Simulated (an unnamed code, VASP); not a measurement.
# SnTe in two plane-wave programs, part 2 of 2

Wanted: the spread between two codes on one cell, functional and k mesh. The structure shown is the end of the unnamed-code relaxation below.

VASP 6.6.1 and the unnamed code.

So far: The starting structure; the unnamed code: relaxation, LDA; VASP: single point, LDA, pair 1; Comparison.

**6. VASP: single point, LDA, pair 2**

Level of this step: LDA; plane waves and PAW (Sn_d, Te) (VASP).

The same cell, functional (in two slightly different forms), mesh and smearing now go to VASP, with its own data sets.

The input, INCAR:

```
SYSTEM = SnTe
PREC = Accurate
ENCUT = 500
EDIFF = 1E-06
NELM = 120
ISMEAR = 0
SIGMA = 0.01
LREAL = .FALSE.
ALGO = Normal
GGA = PW92
NBANDS = 16
LORBIT = 11
LWAVE = .FALSE.
LCHARG = .FALSE.
ISIF = 2
LASPH = .TRUE.
GGA_COMPAT = .FALSE.
EFERMI = MIDGAP
KPAR = 2
```

The input, POSCAR:

```
SnTe
1.0
    0.0000000000      3.1164445098      3.1802021326
    3.1164445098      0.0000000000      3.1802021326
    3.1164445098      3.1164445098      0.0000000000
Sn Te
1 1
Direct
    0.0000000000      0.0000000000      0.0000000000
    0.5000000000      0.5000000000      0.5000000000
```

The input, KPOINTS:

```
Automatic mesh
0
Gamma
12 12 12
0 0 0
```

The projector-augmented-wave data sets are Sn_d and Te (LDA family, release 64).

On the command line:

```console
$ mpirun -np 2 vasp_std
```

Numbers of over 12 decimals in the logs are rounded to 6 here.

Output:

```text
[banner, memory and clock lines left out]
running    2 mpi-ranks, on    1 nodes
[...]
[... a notice as in an earlier step ...]

 LDA part: xc-table for (Slater(with rela. corr.)+PW92), standard interpolation
 POSCAR, INCAR and KPOINTS ok, starting setup
[...]
entering main loop
       N       E                     dE             d eps       ncg     rms          rms(c)
DAV:   1     0.123313754389E+03    0.12331E+03   -0.94240E+03  5248   0.141E+03
DAV:   2     0.169484543562E+01   -0.12162E+03   -0.11892E+03  5640   0.348E+02
DAV:   3    -0.858267745419E+01   -0.10278E+02   -0.10244E+02  6664   0.893E+01
DAV:   4    -0.886457972891E+01   -0.28190E+00   -0.28185E+00  6312   0.162E+01
[...]
DAV:  10    -0.881455480546E+01    0.17662E-04   -0.59525E-05  6896   0.661E-02    0.240E-02
DAV:  11    -0.881455401690E+01    0.78856E-06   -0.26712E-05  7008   0.382E-02    0.197E-02
DAV:  12    -0.881455380583E+01    0.21107E-06   -0.21243E-06  5624   0.936E-03
   1 F= -.88145538E+01 E0= -.88145538E+01  d E =-.868353E-40
```

Hardware: 2 MPI ranks of Intel Xeon Platinum 8259CL at 2.50GHz (Skylake/Cascade Lake), shared host.

Parts of OUTCAR (step 6):

```text
  Total        0.0143516      0.0143516     -0.9862904      0.0000000      0.0000000      0.0000000
  in kB        0.3722255      0.3722255    -25.5806666      0.0000000      0.0000000      0.0000000
  external PRESSURE =      -8.2787385 kB  Pullay stress =       0.0000000 kB

 POSITION                                       TOTAL-FORCE (eV/Angst)
 -----------------------------------------------------------------------------------
      0.00000      0.00000      0.00000         0.000000     -0.000000      0.000000
      3.11644      3.11644      3.18020        -0.000000      0.000000     -0.000000
 -----------------------------------------------------------------------------------
    total drift:                                0.000000     -0.000000     -0.000000

  FREE ENERGIE OF THE ION-ELECTRON SYSTEM (eV)
  ---------------------------------------------------
  free  energy   TOTEN  =        -8.8145538058 eV

  energy  without entropy=       -8.8145538058  energy(sigma->0) =       -8.81455381

[... 1 part as in an earlier step ...]

[... 2 further parts left out ...]
[key lines of the parts left out:]
E-fermi :   6.9171
```

The run ends at a pressure of -0.83 GPa.

**7. Side by side**

What differs besides the data sets and the points named for the pairs above, as far as they apply: the data sets hold 30 valence electrons in the unnamed code (on its PAW soft_1 files) and 20 in VASP. Total energies have different zeros and are not compared.

Both answers:

| quantity | unnamed code | VASP | difference |
| --- | --- | --- | --- |
| pressure (GPa) | -0.86 | -0.83 | -0.03 |
| gap on the k mesh (eV) | 0.169 | 0.181 | -0.012 |

A gap on the mesh is an upper bound, since the band edges may lie between its points.

**8. The unnamed code: relaxation, LDA**

This run makes the geometry at which the two programs are then compared. The cell compared in this pair holds 62.35 Å³, against 61.77 Å³ for the pair before.

The structure compared here is the end of the unnamed-code relaxation.

The input, input.yaml:

```yaml
crystal:
  lattice:
    - [0.0, 3.1164445098, 3.2113805849]
    - [3.1164445098, 0.0, 3.2113805849]
    - [3.1164445098, 3.1164445098, 0.0]
  atoms:
    - { symbol: Sn, position: [0.0, 0.0, 0.0] }
    - { symbol: Te, position: [0.5, 0.5, 0.5] }
  conventional_axes: [[-1, 1, 1], [1, -1, 1], [1, 1, -1]]
kpoints:
  mp_grid: { grid: [12, 12, 12] }
hamiltonian:
  xc: lda
  pseudopotentials: { kind: paw, paw: { folder: soft_1 }, xc_functional: pbe }
scf:
  occupations: { method: gaussian, width: 0.01 }
output:
  forces: true
  stress: true
  eigenvalues: true
relax:
  adjacent_minimum: "off"
  f_tol: 0.001
  max_steps: 60
  cell: { stress_tol: 0.01, fix: [c, angles] }
```

On the command line:

```console
$ dft run input.yaml --threads 4 --pin off --max-ram 10240MiB --backend cpu --events-out ev --progress --plain --runs-dir out
```

Output:

```text
[...]
Crystal: 2 atoms, lattice volume = 62.379 Å³
Basis set: ecut = 420 eV, 1243 PW (Γ)
Bands: 19, of which v1, the nominal top of the filled ones, is band 15 counted from 1 (14 counted from 0)
Symmetry: 16 space group operations
[...]
k-points: 163 of 1728
[...]
k-point 162: bands = [... 11 lower, 2.9703, 3.8797, 5.7323, 5.7323, 11.6652, 14.3750, 14.3750, 15.4177]
--- Relaxed structure (3 steps of the walk, 3 accepted, 1 SCFs on fresh bases) ---
[...]
cell:  # Å, volume = 62.3464 Å³
    - [0.0, 3.115623, 3.2113805849]
    - [3.115623, 0, 3.2113805849]
    - [3.115623, 3.115623, 0]
  atoms:
    - { symbol: Sn, position: [0, 0, 0] }
    - { symbol: Te, position: [0.5, 0.5, 0.5] }
[key lines of the parts left out:]
SCF converged after 9 iterations
Free energy (F): -12707.388498 eV
Fermi energy:    9.409175 eV
P = ⅓ Tr σ = -1.2121 GPa (-12.121 kbar)
```

Run time: 13 s. Hardware: 4 threads of Arm Neoverse V1, shared host; peak memory 0.47 GiB.

**9. VASP: single point, LDA, pair 3**

The same cell, functional (in two slightly different forms), mesh and smearing now go to VASP, with its own data sets.

INCAR is that of step 6.

The input, POSCAR:

```
SnTe
1.0
    0.0000000000      3.1156233820      3.2113805849
    3.1156233820      0.0000000000      3.2113805849
    3.1156233820      3.1156233820      0.0000000000
Sn Te
1 1
Direct
    0.0000000000      0.0000000000      0.0000000000
    0.5000000000      0.5000000000      0.5000000000
```

KPOINTS is that of step 6.

On the command line:

```console
$ mpirun -np 2 vasp_std
```

Output:

```text
[... set-up lines as in an earlier step ...]
 entering main loop
       N       E                     dE             d eps       ncg     rms          rms(c)
DAV:   1     0.121970690941E+03    0.12197E+03   -0.94820E+03  5272   0.141E+03
DAV:   2     0.166287242517E+01   -0.12031E+03   -0.11752E+03  5672   0.343E+02
DAV:   3    -0.857209387139E+01   -0.10235E+02   -0.10170E+02  6624   0.882E+01
DAV:   4    -0.885542710066E+01   -0.28333E+00   -0.28328E+00  6232   0.162E+01
[...]
DAV:  10    -0.880300356737E+01    0.16873E-04   -0.56396E-05  6808   0.631E-02    0.252E-02
DAV:  11    -0.880300237160E+01    0.11958E-05   -0.28568E-05  7040   0.388E-02    0.198E-02
DAV:  12    -0.880300215654E+01    0.21506E-06   -0.24183E-06  5664   0.984E-03
   1 F= -.88030022E+01 E0= -.88030022E+01  d E =-.525482E-41
```

Hardware: 2 MPI ranks of Intel Xeon Platinum 8259CL at 2.50GHz (Skylake/Cascade Lake), shared host.

OUTCAR, selected parts (step 9):

```text
  Total        0.0143669      0.0143669     -1.4102244      0.0000000      0.0000000      0.0000000
  in kB        0.3692004      0.3692004    -36.2399125      0.0000000      0.0000000      0.0000000
  external PRESSURE =     -11.8338372 kB  Pullay stress =       0.0000000 kB

 POSITION                                       TOTAL-FORCE (eV/Angst)
 -----------------------------------------------------------------------------------
      0.00000      0.00000      0.00000        -0.000000      0.000000     -0.000000
      3.11562      3.11562      3.21138         0.000000     -0.000000      0.000000
 -----------------------------------------------------------------------------------
    total drift:                               -0.000000      0.000000      0.000000

  FREE ENERGIE OF THE ION-ELECTRON SYSTEM (eV)
  ---------------------------------------------------
  free  energy   TOTEN  =        -8.8030021565 eV

  energy  without entropy=       -8.8030021565  energy(sigma->0) =       -8.80300216

[... 1 part as in an earlier step ...]

[... 2 further parts left out ...]
[key lines of the parts left out:]
E-fermi :   6.7875
```

The run ends at a pressure of -1.18 GPa.

**10. Side by side**

What differs besides the data sets and the points named for the pairs above, as far as they apply: the data sets hold 30 valence electrons in the unnamed code (on its PAW soft_1 files) and 20 in VASP. Total energies have different zeros and are not compared.

The two programs side by side:

| quantity | unnamed code | VASP | difference |
| --- | --- | --- | --- |
| pressure (GPa) | -1.21 | -1.18 | -0.03 |
| gap on the k mesh (eV) | 0.171 | 0.184 | -0.012 |

A gap on the mesh is an upper bound, since the band edges may lie between its points.

**11. Outcome**

* difference in gap on the k mesh (single point, LDA, pair 1): -0.011 eV
* difference in gap on the k mesh (single point, LDA, pair 2): -0.012 eV
* difference in gap on the k mesh (single point, LDA, pair 3): -0.012 eV

In words: The difference in gap on the k mesh is -0.012 eV (single point, LDA, pair 3), within the 0.08 eV picked in this series as the mark of a large difference. The data sets hold unlike numbers of valence electrons (30 in the unnamed code and 20 in VASP), so part of the differences may come from the potentials. 1 further pair of this series is not shown here. How closely two codes agree says nothing of how well the functional describes the real material.

[Lines on the potential files, build, host, timing and source positions are cut from VASP's logs without a mark.]

[Logs are printed without paths, hosts, clocks, repeated set-up lines and the standing remarks that a program may print on its own settings, such as how far it seeks lower states.]

[Hosts, paths, dates, database ids (printed as entryN), source tags and the programs' standing remarks are cut or masked in the printed files.]

[VASP runs that did not converge can be left out without a line of their own.]
